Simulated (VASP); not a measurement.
# CrO2: cell size against the level of theory

Which functional gives the lattice of CrO2 as experiment finds it, and is a dearer one worth its cost? The levels: LDA, PBEsol, PBE, r2SCAN, PBE + D3(BJ), r2SCAN + rVV10, AM05 and revPBE + D3(BJ). The start is a cell from a database of measured crystal structures.

Calculated with VASP 6.6.1; LDA, DFT+U (Cr d 4 eV), spin-polarised from a ferromagnetic start; plane waves and PAW (Cr_pv, O), in the first sound run; inputs show where later runs differ.

Experimental background.

For CrO2, rutile (micro rod powder annealed at 395 C in sealed tube), “Spin-dependent Transport Properties of CrO2 Micro Rod” (2014, pmc:6223964) gives, by powder XRD, Rietveld refinement: lattice constant a (a = b, tetragonal cell) 4.423 Å; lattice constant c (c, tetragonal cell) 2.918 Å.

**1. Starting point**

The structure is tetragonal, space group P4_2/mnm (No. 136). Conventional cell: a = 4.421 Å, b = 4.421 Å, c = 2.917 Å, α = 90.00°, β = 90.00°, γ = 90.00°. Nearest to Cr lie 6 O at 1.88 to 1.92 Å. O has 3 Cr at 1.88 to 1.92 Å nearest. Farther neighbours and most contacts between anions are not listed.

As a file:

```cif
data_structure
_symmetry_space_group_name_H-M 'P 1'
_symmetry_Int_Tables_number 1
_cell_length_a 4.4210
_cell_length_b 4.4210
_cell_length_c 2.9170
_cell_angle_alpha 90.000
_cell_angle_beta 90.000
_cell_angle_gamma 90.000
_cell_volume 57.01
loop_
_atom_site_label
_atom_site_type_symbol
_atom_site_fract_x
_atom_site_fract_y
_atom_site_fract_z
_atom_site_occupancy
Cr1 Cr 0.00000 0.00000 0.00000 1
Cr2 Cr 0.50000 0.50000 0.50000 1
O3 O 0.30100 0.30100 0.00000 1
O4 O 0.19900 0.80100 0.50000 1
O5 O 0.69900 0.69900 0.00000 1
O6 O 0.80100 0.19900 0.50000 1
```

**2. Magnetic order: ferromagnetic**

The properties of a magnet depend on its order, so a few collinear patterns are compared first on the cell as listed, beginning with all moments parallel. LDA, the lowest rung, knows the local density alone. A Hubbard U penalises fractional filling of the localised shell, which semilocal functionals favour.

File INCAR:

```
SYSTEM = CrO2
PREC = Accurate
ENCUT = 520
EDIFF = 1E-06
NELM = 100
ISMEAR = -1
SIGMA = 0.05
LREAL = .FALSE.
ALGO = Normal
GGA = CA
NBANDS = 37
ISPIN = 2
MAGMOM = 3 3 0 0 0 0
LDAU = .TRUE.
LDAUTYPE = 2
LDAUL = 2 -1
LDAUU = 4 0
LDAUJ = 0 0
LDAUPRINT = 1
LASPH = .TRUE.
LMAXMIX = 4
LORBIT = 11
LWAVE = .FALSE.
LCHARG = .FALSE.
KPAR = 8
ISIF = 2
```

File POSCAR:

```
CrO2
1.0
    4.4210000000      0.0000000000      0.0000000000
    0.0000000000      4.4210000000      0.0000000000
    0.0000000000      0.0000000000      2.9170000000
Cr O
2 4
Direct
    0.0000000000      0.0000000000      0.0000000000
    0.5000000000      0.5000000000      0.5000000000
    0.3010000000      0.3010000000      0.0000000000
    0.1990000000      0.8010000000      0.5000000000
    0.6990000000      0.6990000000      0.0000000000
    0.8010000000      0.1990000000      0.5000000000
```

File KPOINTS:

```
Automatic mesh
0
Gamma
5 5 8
0 0 0
```

The projector-augmented-wave data sets are Cr_pv and O (PBE family, release 64).

Started as:

```console
> mpirun -np 8 vasp_std
```

Output:

```text
[banner, memory and clock lines left out]
running    8 mpi-ranks, on    1 nodes
 distrk:  each k-point on    1 cores,    8 groups
 distr:  one band on    1 cores,    1 groups

 POSCAR found type information on POSCAR CrO
 POSCAR found :  2 types and       6 ions
|                                                                             |
|           W    W    AA    RRRRR   N    N  II  N    N   GGGG   !!!           |
|           W    W   A  A   R    R  NN   N  II  NN   N  G    G  !!!           |
|           W    W  A    A  R    R  N N  N  II  N N  N  G       !!!           |
|           W WW W  AAAAAA  RRRRR   N  N N  II  N  N N  G  GGG   !            |
|           WW  WW  A    A  R   R   N   NN  II  N   NN  G    G                |
|           W    W  A    A  R    R  N    N  II  N    N   GGGG   !!!           |
|                                                                             |
|     For optimal performance we recommend to set                             |
|       NCORE = 2 up to number-of-cores-per-socket                            |
|     NCORE specifies how many cores store one orbital (NPAR=cpu/NCORE).      |
|     This setting can greatly improve the performance of VASP for DFT.       |
|     The default, NCORE=1 might be grossly inefficient on modern             |
|     multi-core architectures or massively parallel machines. Do your        |
|     Unfortunately you need to use the default for GW and RPA                |
|     calculations (for HF NCORE is supported but not extensively tested      |
|     yet).                                                                   |
|                                                                             |

|                                                                             |
|               ----> ADVICE to this user running VASP <----                  |
|                                                                             |
|     You enforced a specific xc type in the INCAR file but a different       |
|     [... a line on the potential file left out ...]
|     I HOPE YOU KNOW WHAT YOU ARE DOING!                                     |
|                                                                             |

 LDA part: xc-table for (Slater(with rela. corr.)+CA(PZ))
 , standard interpolation
 POSCAR, INCAR and KPOINTS ok, starting setup
 FFT: planning ... GRIDC
 FFT: planning ... GRID_SOFT
 FFT: planning ... GRID
 WAVECAR not read
 entering main loop
       N       E                     dE             d eps       ncg     rms          rms(c)
DAV:   1     0.586423709108E+03    0.58642E+03   -0.25996E+04  4440   0.146E+03
DAV:   2    -0.134713454125E+02   -0.59990E+03   -0.55508E+03  4635   0.449E+02
DAV:   3    -0.622896387798E+02   -0.48818E+02   -0.47968E+02  4905   0.140E+02
DAV:   4    -0.631223781860E+02   -0.83274E+00   -0.82876E+00  5083   0.188E+01
DAV:   5    -0.631392001918E+02   -0.16822E-01   -0.16729E-01  5682   0.252E+00    0.424E+01
DAV:   6    -0.540297008888E+02    0.91095E+01   -0.70149E+01  5392   0.825E+01    0.324E+01
DAV:   7    -0.499828288388E+02    0.40469E+01   -0.41332E+01  5063   0.676E+01    0.178E+01
DAV:   8    -0.491348008107E+02    0.84803E+00   -0.32903E+00  4885   0.147E+01    0.711E+00
DAV:   9    -0.489659349100E+02    0.16887E+00   -0.84269E-01  5491   0.112E+01    0.322E+00
DAV:  10    -0.489452756666E+02    0.20659E-01   -0.29557E-01  4879   0.501E+00    0.146E+00
DAV:  11    -0.489492846452E+02   -0.40090E-02   -0.18268E-02  4915   0.921E-01    0.742E-01
DAV:  12    -0.489496224603E+02   -0.33782E-03   -0.26803E-03  5137   0.449E-01    0.290E-01
DAV:  13    -0.489500850219E+02   -0.46256E-03   -0.99643E-04  5079   0.199E-01    0.159E-01
DAV:  14    -0.489501554679E+02   -0.70446E-04   -0.13166E-04  4869   0.832E-02    0.102E-01
DAV:  15    -0.489502406795E+02   -0.85212E-04   -0.30644E-04  5566   0.124E-01    0.410E-02
DAV:  16    -0.489502513058E+02   -0.10626E-04   -0.43647E-05  4910   0.422E-02    0.295E-02
DAV:  17    -0.489502511731E+02    0.13278E-06   -0.20780E-05  4888   0.450E-02    0.126E-02
DAV:  18    -0.489502524566E+02   -0.12836E-05   -0.44519E-06  4225   0.145E-02    0.849E-03
DAV:  19    -0.489502520798E+02    0.37681E-06   -0.10170E-06  2584   0.112E-02
   1 F= -.48950252E+02 E0= -.48947617E+02  d E =-.526923E-02  mag=     4.0000
```

Wall time 12 s (8 MPI ranks of Intel Xeon 6975P-C (Granite Rapids), shared host); peak memory 1.9 GiB; 76 s of CPU time.

Lines that name or quote the potential files are left out of all logs, and their timing lines are given in words.

OUTCAR, selected parts (step 2):

```text
ion  position               nearest neighbor table
   1  0.000  0.000  0.000-   3 1.88   5 1.88   4 1.92   6 1.92   4 1.92   6 1.92
   2  0.500  0.500  0.500-   4 1.88   6 1.88   5 1.92   3 1.92   3 1.92   5 1.92
   3  0.301  0.301  0.000-   1 1.88   2 1.92   2 1.92
   4  0.199  0.801  0.500-   2 1.88   1 1.92   1 1.92
   5  0.699  0.699  0.000-   1 1.88   2 1.92   2 1.92
   6  0.801  0.199  0.500-   2 1.88   1 1.92   1 1.92

  LATTYP: Found a simple tetragonal cell.
 ALAT       =     4.4210000000
 C/A-ratio  =     0.6598054739

 Subroutine GETGRP returns: Found 16 space group operations
 (whereof  8 operations were pure point group operations)

The static configuration has the point symmetry D_2h.
 The point group associated with its full space group is D_4h.

 Found     30 irreducible k-points:

   k-points           NKPTS =     30   k-points in BZ     NKDIM =     30   number of bands    NBANDS=     37

   dimension x,y,z NGX =    36 NGY =   36 NGZ =   24
   dimension x,y,z NGXF=    72 NGYF=   72 NGZF=   48

   ENCUT  =  520.0 eV  38.22 Ry    6.18 a.u.   8.22  8.22  5.42*2*pi/ulx,y,z

   NELECT =      48.0000    total number of electrons

 k-points in reciprocal lattice and weights: Automatic mesh
   0.00000000  0.00000000  0.00000000       0.005
   0.20000000  0.00000000  0.00000000       0.020
   0.40000000  0.00000000  0.00000000       0.020
   0.20000000  0.20000000  0.00000000       0.020
   0.40000000  0.20000000  0.00000000       0.040
   0.40000000  0.40000000  0.00000000       0.020
   0.00000000  0.00000000  0.12500000       0.010
   0.20000000  0.00000000  0.12500000       0.040
   0.40000000  0.00000000  0.12500000       0.040
[...]
0.40000000  0.20000000  0.50000000       0.040
   0.40000000  0.40000000  0.50000000       0.020

atom =   1  type =  1  l = 2

 onsite density matrix

spin component  1

  0.5987  0.0000  0.2332  0.0000  0.0000
  0.0000  0.6354  0.0000  0.2313  0.0000
  0.2332  0.0000  0.7959  0.0000 -0.0000
  0.0000  0.2313  0.0000  0.6354  0.0000
  0.0000  0.0000 -0.0000  0.0000  0.4921

spin component  2

  0.2417  0.0000 -0.1119  0.0000 -0.0000
  0.0000  0.1957  0.0000 -0.1043  0.0000
 -0.1119  0.0000  0.1379  0.0000  0.0000
  0.0000 -0.1043  0.0000  0.1957  0.0000
 -0.0000  0.0000  0.0000  0.0000  0.1104

 occupancies and eigenvectors

  o =  0.0664  v =  0.0000  0.0000  0.0000  0.0000  0.0000 -0.5381  0.0000 -0.8429  0.0000  0.0000      0.0000  0.0000  0.0000  0.0000  0.0000  0.0000  0.0000  0.0000  0.0000  0.0000
  o =  0.0915  v =  0.0000  0.0000  0.0000  0.0000  0.0000 -0.0000 -0.7071 -0.0000 -0.7071  0.0000      0.0000  0.0000  0.0000  0.0000  0.0000  0.0000  0.0000  0.0000  0.0000  0.0000
  o =  0.1104  v =  0.0000  0.0000  0.0000  0.0000  0.0000 -0.0000 -0.0000 -0.0000 -0.0000 -1.0000      0.0000  0.0000  0.0000  0.0000  0.0000  0.0000  0.0000  0.0000  0.0000  0.0000
  o =  0.3000  v =  0.0000  0.0000  0.0000  0.0000  0.0000 -0.0000 -0.7071  0.0000  0.7071  0.0000      0.0000  0.0000  0.0000  0.0000  0.0000  0.0000  0.0000  0.0000  0.0000  0.0000
  o =  0.3132  v =  0.0000  0.0000  0.0000  0.0000  0.0000 -0.8429  0.0000  0.5381 -0.0000  0.0000      0.0000  0.0000  0.0000  0.0000  0.0000  0.0000  0.0000  0.0000  0.0000  0.0000
  o =  0.4040  v =  0.0000 -0.7071  0.0000  0.7071 -0.0000  0.0000  0.0000  0.0000  0.0000  0.0000      0.0000  0.0000  0.0000  0.0000  0.0000  0.0000  0.0000  0.0000  0.0000  0.0000
  o =  0.4441  v = -0.8335  0.0000  0.5524  0.0000  0.0000  0.0000  0.0000  0.0000  0.0000  0.0000      0.0000  0.0000  0.0000  0.0000  0.0000  0.0000  0.0000  0.0000  0.0000  0.0000
  o =  0.4921  v =  0.0000  0.0000  0.0000  0.0000 -1.0000  0.0000  0.0000  0.0000  0.0000  0.0000      0.0000  0.0000  0.0000  0.0000  0.0000  0.0000  0.0000  0.0000  0.0000  0.0000
  o =  0.8667  v =  0.0000 -0.7071  0.0000 -0.7071 -0.0000  0.0000  0.0000  0.0000  0.0000  0.0000      0.0000  0.0000  0.0000  0.0000  0.0000  0.0000  0.0000  0.0000  0.0000  0.0000
  o =  0.9505  v = -0.5524  0.0000 -0.8335  0.0000 -0.0000  0.0000  0.0000  0.0000  0.0000  0.0000      0.0000  0.0000  0.0000  0.0000  0.0000  0.0000  0.0000  0.0000  0.0000  0.0000

atom =   2  type =  1  l = 2

 onsite density matrix

spin component  1

  0.5987  0.0000 -0.2332  0.0000  0.0000
  0.0000  0.6354  0.0000 -0.2313  0.0000
 -0.2332  0.0000  0.7959  0.0000 -0.0000
  0.0000 -0.2313  0.0000  0.6354  0.0000
  0.0000  0.0000 -0.0000  0.0000  0.4921

spin component  2

  0.2417  0.0000  0.1119  0.0000  0.0000
  0.0000  0.1957  0.0000  0.1043  0.0000
  0.1119  0.0000  0.1379  0.0000 -0.0000
  0.0000  0.1043  0.0000  0.1957  0.0000
  0.0000  0.0000 -0.0000  0.0000  0.1104

 occupancies and eigenvectors

  o =  0.0664  v =  0.0000  0.0000  0.0000  0.0000  0.0000 -0.5381  0.0000  0.8429 -0.0000  0.0000      0.0000  0.0000  0.0000  0.0000  0.0000  0.0000  0.0000  0.0000  0.0000  0.0000
  o =  0.0915  v =  0.0000  0.0000  0.0000  0.0000  0.0000  0.0000  0.7071 -0.0000 -0.7071 -0.0000      0.0000  0.0000  0.0000  0.0000  0.0000  0.0000  0.0000  0.0000  0.0000  0.0000
  o =  0.1104  v =  0.0000  0.0000  0.0000  0.0000  0.0000  0.0000  0.0000 -0.0000 -0.0000  1.0000      0.0000  0.0000  0.0000  0.0000  0.0000  0.0000  0.0000  0.0000  0.0000  0.0000
  o =  0.3000  v =  0.0000  0.0000  0.0000  0.0000  0.0000 -0.0000 -0.7071 -0.0000 -0.7071  0.0000      0.0000  0.0000  0.0000  0.0000  0.0000  0.0000  0.0000  0.0000  0.0000  0.0000
  o =  0.3132  v =  0.0000  0.0000  0.0000  0.0000  0.0000 -0.8429  0.0000 -0.5381  0.0000  0.0000      0.0000  0.0000  0.0000  0.0000  0.0000  0.0000  0.0000  0.0000  0.0000  0.0000
  o =  0.4040  v =  0.0000 -0.7071  0.0000 -0.7071 -0.0000  0.0000  0.0000  0.0000  0.0000  0.0000      0.0000  0.0000  0.0000  0.0000  0.0000  0.0000  0.0000  0.0000  0.0000  0.0000
  o =  0.4441  v = -0.8335  0.0000 -0.5524  0.0000 -0.0000  0.0000  0.0000  0.0000  0.0000  0.0000      0.0000  0.0000  0.0000  0.0000  0.0000  0.0000  0.0000  0.0000  0.0000  0.0000
  o =  0.4921  v = -0.0000 -0.0000 -0.0000  0.0000  1.0000  0.0000  0.0000  0.0000  0.0000  0.0000      0.0000  0.0000  0.0000  0.0000  0.0000  0.0000  0.0000  0.0000  0.0000  0.0000
  o =  0.8667  v =  0.0000  0.7071  0.0000 -0.7071  0.0000  0.0000  0.0000  0.0000  0.0000  0.0000      0.0000  0.0000  0.0000  0.0000  0.0000  0.0000  0.0000  0.0000  0.0000  0.0000
  o =  0.9505  v = -0.5524  0.0000  0.8335  0.0000 -0.0000  0.0000  0.0000  0.0000  0.0000  0.0000      0.0000  0.0000  0.0000  0.0000  0.0000  0.0000  0.0000  0.0000  0.0000  0.0000

 average (electrostatic) potential at core
       1 -71.6810       2 -71.6810       3 -69.5085       4 -69.5085       5 -69.5085
       6 -69.5085

 E-fermi :   4.9851

 spin component 1
 k-point     1 :       0.0000    0.0000    0.0000
  band No.  band energies     occupation
    ...
     23       3.8293      1.00000
     24       3.8961      1.00000
     25       4.2733      1.00000
     26       4.2733      1.00000
     27       4.8938      0.86119
     28       6.3958      0.00000
     29       6.4455      0.00000
     30       9.0080      0.00000
     31       9.0080      0.00000
     32       9.5723      0.00000
    ...

 k-point     2 :       0.2000    0.0000    0.0000
  band No.  band energies     occupation
    ...
     23       3.3512      1.00000
     24       4.0085      1.00000
     25       4.1562      1.00000
     26       4.5235      0.99990
     27       4.8612      0.92254
     28       6.2787      0.00000
     29       7.0106      0.00000
     30       8.9003      0.00000
     31       8.9350      0.00000
     32       9.5620      0.00000
    ...

 k-point     3 :       0.4000    0.0000    0.0000
  band No.  band energies     occupation
    ...
     22       3.2469      1.00000
     23       3.8476      1.00000
     24       4.0090      1.00000
     25       4.1620      1.00000
     26       4.3417      1.00000
     27       5.3148      0.00137
     28       5.8532      0.00000
     29       8.1308      0.00000
     30       8.7499      0.00000
     31       8.7871      0.00000
    ...

 k-point     4 :       0.2000    0.2000    0.0000
  band No.  band energies     occupation
    ...
     22       2.8989      1.00000
     23       3.1485      1.00000
     24       3.5460      1.00000
     25       4.3280      1.00000
     26       4.4229      0.99999
     27       5.2445      0.00556
     28       6.2540      0.00000
     29       7.2190      0.00000
     30       8.7671      0.00000
     31       8.9987      0.00000
    ...

 k-point     5 :       0.4000    0.2000    0.0000
  band No.  band energies     occupation
    ...
     22       3.0759      1.00000
     23       3.5168      1.00000
     24       3.6432      1.00000
     25       3.8726      1.00000
     26       4.2110      1.00000
     27       5.6937      0.00000
     28       6.0574      0.00000
     29       7.9732      0.00000
     30       8.7634      0.00000
     31       8.8803      0.00000
    ...

 k-point     6 :       0.4000    0.4000    0.0000
  band No.  band energies     occupation
    ...
     22       2.9180      1.00000
     23       2.9259      1.00000
     24       3.3581      1.00000
     25       3.4633      1.00000
     26       3.6839      1.00000
     27       6.1011      0.00000
     28       6.2210      0.00000
     29       7.9065      0.00000
     30       8.3124      0.00000
     31       8.9007      0.00000
    ...

  Total       -1.9010540     -1.9010540     -1.3343597      0.0000000      0.0000000      0.0000000
  in kB      -53.4229155    -53.4229155    -37.4978229      0.0000000      0.0000000      0.0000000
  external PRESSURE =     -48.1145513 kB  Pullay stress =       0.0000000 kB

  energy-cutoff  :      520.00
  volume of cell :       57.01
      direct lattice vectors                 reciprocal lattice vectors
     4.421000000  0.000000000  0.000000000     0.226193169  0.000000000  0.000000000
     0.000000000  4.421000000  0.000000000     0.000000000  0.226193169  0.000000000
     0.000000000  0.000000000  2.917000000     0.000000000  0.000000000  0.342817964

 POSITION                                       TOTAL-FORCE (eV/Angst)
 -----------------------------------------------------------------------------------
      0.00000      0.00000      0.00000        -0.000000      0.000000      0.000000
      2.21050      2.21050      1.45850        -0.000000      0.000000      0.000000
      1.33072      1.33072      0.00000         0.025649      0.025649      0.000000
      0.87978      3.54122      1.45850        -0.025649      0.025649      0.000000
      3.09028      3.09028      0.00000        -0.025649     -0.025649      0.000000
      3.54122      0.87978      1.45850         0.025649     -0.025649      0.000000
 -----------------------------------------------------------------------------------
    total drift:                                0.000000      0.000000      0.000000

  FREE ENERGIE OF THE ION-ELECTRON SYSTEM (eV)
  ---------------------------------------------------
  free  energy   TOTEN  =       -48.9502520798 eV

  energy  without entropy=      -48.9449828467  energy(sigma->0) =      -48.94761746

 total charge
# of ion       s       p       d       tot
------------------------------------------
    1        0.343   6.488   4.001  10.832
    2        0.343   6.488   4.001  10.832
    3        1.557   3.451   0.000   5.008
    4        1.557   3.451   0.000   5.008
    5        1.557   3.451   0.000   5.008
    6        1.557   3.451   0.000   5.008
--------------------------------------------------
tot          6.915  26.781   8.001  41.697

 magnetization (x)
# of ion       s       p       d       tot
------------------------------------------
    1        0.020   0.029   2.272   2.321
    2        0.020   0.029   2.272   2.321
    3       -0.006  -0.160   0.000  -0.166
    4       -0.006  -0.160   0.000  -0.166
    5       -0.006  -0.160   0.000  -0.166
    6       -0.006  -0.160   0.000  -0.166
--------------------------------------------------
tot          0.017  -0.583   4.544   3.978

[... 6 further parts left out ...]
```

The k-mesh is coarse for a metal. The PAW data sets were made with PBE, though LDA sets exist; this is a small mismatch. At this level the cell is under a tension of 4.8 GPa, so at these settings it is away from equilibrium.

Numbers from this step:

```
SCF cycles                                        : 19
electrons                                         : 48
bands                                             : 37
irreducible k-points                              : 30
symmetry operations                               : 16
free energy (TOTEN)                               : -48.95 eV
energy at zero smearing                           : -48.95 eV
Fermi energy                                      : 4.985 eV
pressure                                          : -4.811 GPa
moment of the cell, from the last line of the log : 4 μB
metallic                                          : yes
```

Spin moment in the PAW sphere by atom:

| atom | spin moment in the PAW sphere (μB) |
| --- | --- |
| Cr1 | 2.32 |
| Cr2 | 2.32 |
| O3 | -0.17 |
| O4 | -0.17 |
| O5 | -0.17 |
| O6 | -0.17 |

The run ends ferromagnetic with a largest moment of 2.32 μB, and the mesh shows no gap.

[end of part 1 of 9]

[Lines on the potential files, build, host, timing and source positions are cut from VASP's logs without a mark.]

[Logs are printed without paths, hosts, clocks, repeated set-up lines and the standing remarks that a program may print on its own settings, such as how far it seeks lower states.]

[Hosts, paths, dates, database ids (printed as entryN), source tags and the programs' standing remarks are cut or masked in the printed files.]

[A measured line is paired with the nearest computed mode of its activity, which favours agreement.]

[In band tables of VASP the shares of atoms and orbitals are scaled to a sum of 1 inside the atoms' spheres.]
